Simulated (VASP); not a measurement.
# ZrVSi (P4/nmm) in VASP: notebook

The runs below take ZrVSi through single point, with PBEsol.

Everything below comes from runs of VASP 6.6.1. Logs are shortened: lines on timing, memory, paths and dates and some standing lists are left out, and cuts for length are marked.

## (1) The cell of the first run

The structure is tetragonal, space group P4/nmm (No. 129). The conventional cell has a = 3.613 Å, b = 3.613 Å, c = 7.116 Å, α = 90.00°, β = 90.00°, γ = 90.00°. Within 3.7 Å of Zr (site symmetry 4mm) lie 5 Si at 2.68 to 2.80 Å and 4 V at 3.13 Å and 8 Zr at 3.24 to 3.61 Å. Within 3.3 Å of V (site symmetry -4m2) lie 4 Si at 2.52 Å and 4 V at 2.55 Å and 4 Zr at 3.13 Å. Si (site symmetry 4mm) has 4 V at 2.52 Å and 5 Zr at 2.68 to 2.80 Å within 3.3 Å.

## (2) Single point, PBEsol

INCAR

```
SYSTEM = ZrVSi
PREC = Accurate
ENCUT = 530
EDIFF = 1E-6
ISMEAR = 0
SIGMA = 0.1
LREAL = .FALSE.
LASPH = .TRUE.
NELM = 300
ALGO = All
ISIF = 2
LWAVE = .FALSE.
LCHARG = .TRUE.
GGA = PS
LVHAR = .TRUE.
NBANDS = 38
GGA_COMPAT = .FALSE.
ISEARCH = 1
KPAR = 4
```

KPOINTS

```
regular mesh
0
G
  10 10 6
  0 0 0
```

POSCAR

```
ZrVSi
1.0
    3.6132866130      0.0000000000      0.0000000000
    0.0000000000      3.6132866130      0.0000000000
    0.0000000000      0.0000000000      7.1156613554
Zr V Si
2 2 2
Direct
    0.5000000000      0.0000000000      0.6404047092
    0.0000000000      0.5000000000      0.3595952908
    0.0000000000      0.0000000000      0.0000000000
    0.5000000000      0.5000000000      0.0000000000
    0.5000000000      0.0000000000      0.2462581632
    0.0000000000      0.5000000000      0.7537418368
```

Potentials or basis: VASP PAW PBE potentials, release 64 (Zr_sv, V_sv, Si).

Command:

```
> cat potpaw_PBE.64/Zr_sv/POTCAR potpaw_PBE.64/V_sv/POTCAR potpaw_PBE.64/Si/POTCAR > POTCAR
> mpirun -np 4 vasp_std > vasp.out
```

OUTCAR:

```text
SYSTEM = ZrVSi
   PREC = Accurate
   ENCUT = 530
   EDIFF = 1E-6
   ISMEAR = 0
   LREAL = .FALSE.
   LASPH = .TRUE.
   NELM = 300
   ISIF = 2
   GGA = PS

 ion  position               nearest neighbor table
   1  0.500  0.000  0.640-   6 2.68   6 2.68   6 2.68   6 2.68   5 2.80   3 3.13   3 3.13   4 3.13
                             4 3.13   2 3.24   2 3.24   2 3.24   2 3.24
   2  0.000  0.500  0.360-   5 2.68   5 2.68   5 2.68   5 2.68   6 2.80   3 3.13   4 3.13   4 3.13
                             3 3.13   1 3.24   1 3.24   1 3.24   1 3.24
   3  0.000  0.000  0.000-   5 2.52   6 2.52   6 2.52   5 2.52   4 2.55   4 2.55   4 2.55   4 2.55
                             1 3.13   2 3.13   2 3.13   1 3.13
   4  0.500  0.500  0.000-   5 2.52   6 2.52   5 2.52   6 2.52   3 2.55   3 2.55   3 2.55   3 2.55
                             2 3.13   1 3.13   2 3.13   1 3.13
   5  0.500  0.000  0.246-   3 2.52   4 2.52   4 2.52   3 2.52   2 2.68   2 2.68   2 2.68   2 2.68
                             1 2.80
   6  0.000  0.500  0.754-   3 2.52   4 2.52   3 2.52   4 2.52   1 2.68   1 2.68   1 2.68   1 2.68
                             2 2.80

  LATTYP: Found a simple tetragonal cell.
 ALAT       =     3.6132866130
 C/A-ratio  =     1.9693044360

  Lattice vectors:

 A1 = (   3.6132866130,   0.0000000000,   0.0000000000)
 A2 = (   0.0000000000,   3.6132866130,   0.0000000000)
 A3 = (   0.0000000000,   0.0000000000,   7.1156613554)

Analysis of symmetry for initial positions (statically):
=====================================================================
 Subroutine PRICEL returns:
 Original cell was already a primitive cell.

 Routine SETGRP: Setting up the symmetry group for a
 simple tetragonal supercell.

 Subroutine GETGRP returns: Found 16 space group operations
 (whereof  8 operations were pure point group operations)
 out of a pool of 16 trial point group operations.

The static configuration has the point symmetry D_2d.
 The point group associated with its full space group is D_4h.

Analysis of symmetry for dynamics (positions and initial velocities):
=====================================================================
 Subroutine PRICEL returns:
 Original cell was already a primitive cell.

 Routine SETGRP: Setting up the symmetry group for a
 simple tetragonal supercell.

 Subroutine GETGRP returns: Found 16 space group operations
 (whereof  8 operations were pure point group operations)
 out of a pool of 16 trial point group operations.

The dynamic configuration has the point symmetry D_2d.
 The point group associated with its full space group is D_4h.

 Subroutine INISYM returns: Found 16 space group operations
 (whereof  8 operations are pure point group operations),
 and found     1 'primitive' translations

----------------------------------------------------------------------------------------

                                     Primitive cell

  volume of cell :      92.9009

  direct lattice vectors                    reciprocal lattice vectors
     3.613286613  0.000000000  0.000000000     0.276756346  0.000000000  0.000000000
     0.000000000  3.613286613  0.000000000     0.000000000  0.276756346  0.000000000
     0.000000000  0.000000000  7.115661355     0.000000000  0.000000000  0.140535075

  length of vectors
     3.613286613  3.613286613  7.115661355     0.276756346  0.276756346  0.140535075

  position of ions in fractional coordinates (direct lattice)
     0.500000000  0.000000000  0.640404709
     0.000000000  0.500000000  0.359595291
     0.000000000  0.000000000  0.000000000
     0.500000000  0.500000000  0.000000000
     0.500000000  0.000000000  0.246258163
     0.000000000  0.500000000  0.753741837

  ion indices of the primitive-cell ions
   primitive index   ion index
                 1           1
                 2           2
                 3           3
                 4           4
                 5           5
                 6           6

----------------------------------------------------------------------------------------

 KPOINTS: regular mesh

Automatic generation of k-mesh.
 Grid dimensions read from file:
 generate k-points for:   10   10    6

 Generating k-lattice:

  Cartesian coordinates                     Fractional coordinates (reciprocal lattice)
     0.027675635  0.000000000  0.000000000     0.100000000  0.000000000  0.000000000
     0.000000000  0.027675635  0.000000000     0.000000000  0.100000000  0.000000000
     0.000000000  0.000000000  0.023422512     0.000000000  0.000000000  0.166666667

  Length of vectors
     0.027675635  0.027675635  0.023422512

  Shift w.r.t. Gamma in fractional coordinates (k-lattice)
     0.000000000  0.000000000  0.000000000

 Subroutine IBZKPT returns following result:
 ===========================================

 Found     84 irreducible k-points:

 Following reciprocal coordinates:
            Coordinates               Weight
  0.000000  0.000000  0.000000      1.000000
  0.100000  0.000000  0.000000      4.000000
  0.200000  0.000000  0.000000      4.000000
  0.300000  0.000000  0.000000      4.000000
  0.400000  0.000000  0.000000      4.000000
  0.500000  0.000000  0.000000      2.000000
[... 16 lines left out ...]
  0.100000  0.000000  0.166667      8.000000
  0.200000  0.000000  0.166667      8.000000
 [... further k-points ...]
   k-points           NKPTS =     84   k-points in BZ     NKDIM =     84   number of bands    NBANDS=     38
   number of dos      NEDOS =    301   number of ions     NIONS =      6
   total plane-waves  NPLWV =  42336
   dimension x,y,z NGX =    28 NGY =   28 NGZ =   54
   dimension x,y,z NGXF=    56 NGYF=   56 NGZF=  108
   ions per type =               2   2   2
   NGX,Y,Z   is equivalent  to a cutoff of  12.88, 12.88, 12.62 a.u.
   NGXF,Y,Z  is equivalent  to a cutoff of  25.77, 25.77, 25.23 a.u.
 SYSTEM =  ZrVSi
   PREC   = accura    normal or accurate (medium, high low for compatibility)
   ISTART =      0    job   : 0-new  1-cont  2-samecut
   ICHARG =      2    charge: 1-file 2-atom 10-const
   ISPIN  =      1    spin polarized calculation?
   LNONCOLLINEAR =      F non collinear calculations
   LSORBIT =      F    spin-orbit coupling
   LASPH  =      T    aspherical Exc in radial PAW
   ENCUT  =  530.0 eV  38.95 Ry    6.24 a.u.   6.78  6.78 13.36*2*pi/ulx,y,z
   NELM   =    300;   NELMIN=  2; NELMDL= -5     # of ELM steps
   EDIFF  = 0.1E-05   stopping-criterion for ELM
   LREAL  =      F    real-space projection
   EDIFFG = 0.1E-04   stopping-criterion for IOM
   NSW    =      0    number of steps for IOM
   IBRION =     -1    ionic relax: 0-MD 1-quasi-New 2-CG
   NFREE  =      0    steps in history (QN), initial steepest desc. (CG)
   ISIF   =      2    stress and relaxation
   ISYM   =      2    0-nonsym 1-usesym 2-fastsym
   POTIM  = 0.5000    time-step for ionic-motion
   TEBEG  =    0.0;   TEEND  =   0.0 temperature during run
   PSTRESS=    0.0 pullay stress
   NELECT =      58.0000    total number of electrons
   NUPDOWN=      -1.0000    fix difference up-down
   EMIN   =  10.00;   EMAX   =-10.00  energy-range for DOS
   EFERMI =   0.00;   METHOD = LEGACY
   ISMEAR =     0;   SIGMA  =   0.10  broadening in eV -4-tet -1-fermi 0-gaus
   EFERMI_NEDOS =   21; number of points for ismear=-14 and -15
   IALGO  =     58    algorithm
   IMIX   =      4    mixing-type and parameters
     AMIX     =   0.40;   BMIX     =  1.00
     AMIX_MAG =   1.60;   BMIX_MAG =  1.00
  volume/ion in A,a.u.               =      15.48       104.49
  Fermi-wavevector in a.u.,A,eV,Ry     =   1.399192  2.644090 26.636664  1.957740
  Thomas-Fermi vector in A             =   2.522276
   LORBIT       =      0    0 simple, 1 ext, 2 COOP (PROOUT), +10 PAW based schemes
   GGA     = PS    functional components
   LHFCALC =     F    Hartree Fock is set to
   AEXX    =    0.0000 exact exchange contribution
   IVDW    =     0    specifies the selected vdW correction
   LEPSILON=     F    determine dielectric tensor
   LRPA    =     F    only Hartree local field effects (RPA)
 non-spin polarized calculation
 Gauss-broadening in eV      SIGMA  =   0.10
  energy-cutoff  :      530.00
  volume of cell :       92.90
 maximum number of plane-waves:      2604
 NGX is ok and might be reduce to    28
   NGX = 13   NGY = 13   NGZ = 27

 number of electron      58.0000006 magnetization

 Free energy of the ion-electron system (eV)
  ---------------------------------------------------
  ext. energy  EPLUGINS =         0.00000000
  ---------------------------------------------------
  free energy    TOTEN  =       -53.73182047 eV

  energy without entropy =      -53.71803897  energy(sigma->0) =      -53.72492972

 E-fermi :  10.1014     XC(G=0): -12.1618

 val. band max:       10.0952298188   @ k =   0.2000   0.1000   0.0000
 cond. band min:      10.1035803209   @ k =   0.3000   0.3000   0.5000
 fundamental gap:      0.0083505021
 Fermi energy:        10.1013639154

 k-point     1 :       0.0000    0.0000    0.0000
  band No.  band energies     occupation
      1     -53.5514      2.00000
      2     -53.3466      2.00000
      3     -37.9420      2.00000
      4     -37.8572      2.00000
      5     -27.7308      2.00000
      6     -27.7308      2.00000
[... 30 lines left out ...]
     37      12.9227      0.00000
     38      12.9296      0.00000

 k-point     2 :       0.1000    0.0000    0.0000
  band No.  band energies     occupation
      1     -53.5463      2.00000
      2     -53.3516      2.00000
      3     -37.9387      2.00000
      4     -37.8581      2.00000
      5     -27.7182      2.00000
      6     -27.7160      2.00000
[... 30 lines left out ...]
     37      12.8749      0.00000
     38      13.3081      0.00000

 k-point     3 :       0.2000    0.0000    0.0000
  band No.  band energies     occupation
      1     -53.5317      2.00000
      2     -53.3660      2.00000
      3     -37.9297      2.00000
      4     -37.8610      2.00000
      5     -27.6809      2.00000
      6     -27.6730      2.00000
[... 30 lines left out ...]
     37      12.8916      0.00000
     38      12.9910      0.00000

 k-point     4 :       0.3000    0.0000    0.0000
  band No.  band energies     occupation
      1     -53.5088      2.00000
      2     -53.3884      2.00000
      3     -37.9166      2.00000
      4     -37.8666      2.00000
      5     -27.6208      2.00000
      6     -27.6057      2.00000
[... 30 lines left out ...]
     37      12.9349      0.00000
     38      13.1910      0.00000
[... 703 lines left out ...]
      4     -37.8571      2.00000
      5     -27.7308      2.00000
      6     -27.7308      2.00000
[... 30 lines left out ...]
     37      13.0359      0.00000
     38      13.2817      0.00000

 k-point    23 :       0.1000    0.0000    0.1667
  band No.  band energies     occupation
      1     -53.5463      2.00000
      2     -53.3516      2.00000
      3     -37.9388      2.00000
      4     -37.8580      2.00000
      5     -27.7182      2.00000
      6     -27.7160      2.00000
[... 30 lines left out ...]
     37      13.1787      0.00000
     38      13.1848      0.00000

 k-point    24 :       0.2000    0.0000    0.1667
  band No.  band energies     occupation
      1     -53.5317      2.00000
      2     -53.3660      2.00000
      3     -37.9298      2.00000
      4     -37.8610      2.00000
      5     -27.6809      2.00000
      6     -27.6730      2.00000
[... 30 lines left out ...]
     37      12.8033      0.00000
     38      13.1999      0.00000

 [... further k-points ...]

------------------------ aborting loop because EDIFF is reached ----------------------------------------

  FORCE on cell =-STRESS in cart. coord.  units (eV):
  Direction    XX          YY          ZZ          XY          YZ          ZX
  --------------------------------------------------------------------------------------
  -------------------------------------------------------------------------------------
  Total        3.0013173      3.0013173      2.9889934      0.0000000      0.0000000      0.0000000
  in kB       51.7609699     51.7609699     51.5484296      0.0000000      0.0000000      0.0000000
  external PRESSURE =      51.6901231 kB  Pullay stress =       0.0000000 kB

 VOLUME and BASIS-vectors are now :
 -----------------------------------------------------------------------------
  energy-cutoff  :      530.00
  volume of cell :       92.90
      direct lattice vectors                 reciprocal lattice vectors
     3.613286613  0.000000000  0.000000000     0.276756346  0.000000000  0.000000000
     0.000000000  3.613286613  0.000000000     0.000000000  0.276756346  0.000000000
     0.000000000  0.000000000  7.115661355     0.000000000  0.000000000  0.140535075

 POSITION                                       TOTAL-FORCE (eV/Angst)
 -----------------------------------------------------------------------------------
      1.80664      0.00000      4.55690         0.000000     -0.000000     -0.000796
      0.00000      1.80664      2.55876        -0.000000     -0.000000      0.000796
      0.00000      0.00000      0.00000         0.000000     -0.000000      0.000000
      1.80664      1.80664      0.00000         0.000000      0.000000      0.000000
      1.80664      0.00000      1.75229         0.000000     -0.000000      0.010858
      0.00000      1.80664      5.36337        -0.000000     -0.000000     -0.010858
 -----------------------------------------------------------------------------------
    total drift:                                0.000000      0.000000     -0.000000

  FREE ENERGIE OF THE ION-ELECTRON SYSTEM (eV)
  ---------------------------------------------------
  free  energy   TOTEN  =       -53.7318204684 eV

  energy  without entropy=      -53.7180425855  energy(sigma->0) =      -53.72493153
```

It took 1.9 min on 4 MPI ranks of AMD EPYC 9R14 (Zen 4), shared host; peak memory 0.62 GiB.

Results:

| Item | Value |
| --- | --- |
| Free energy | -53.7318 eV |
| Pressure | 5.2 GPa |
| Largest force | 0.011 eV/Å |
| Band gap on the k mesh | zero (bands 29 and 30 overlap by 1.26 eV) |

Forces in eV/Å, atoms in the order of the input:
```
Zr   0.000  0.000 -0.001
Zr   0.000  0.000  0.001
V    0.000  0.000  0.000
V    0.000  0.000  0.000
Si   0.000  0.000  0.011
Si   0.000  0.000 -0.011
```

Caveat: the cell stands under pressure; the PAW data sets were made with another functional, which shifts forces and pressure a little.

(Part 1 of 2 ends here.)

The gap in the log of VASP goes by the Fermi energy; the results here count the filled bands.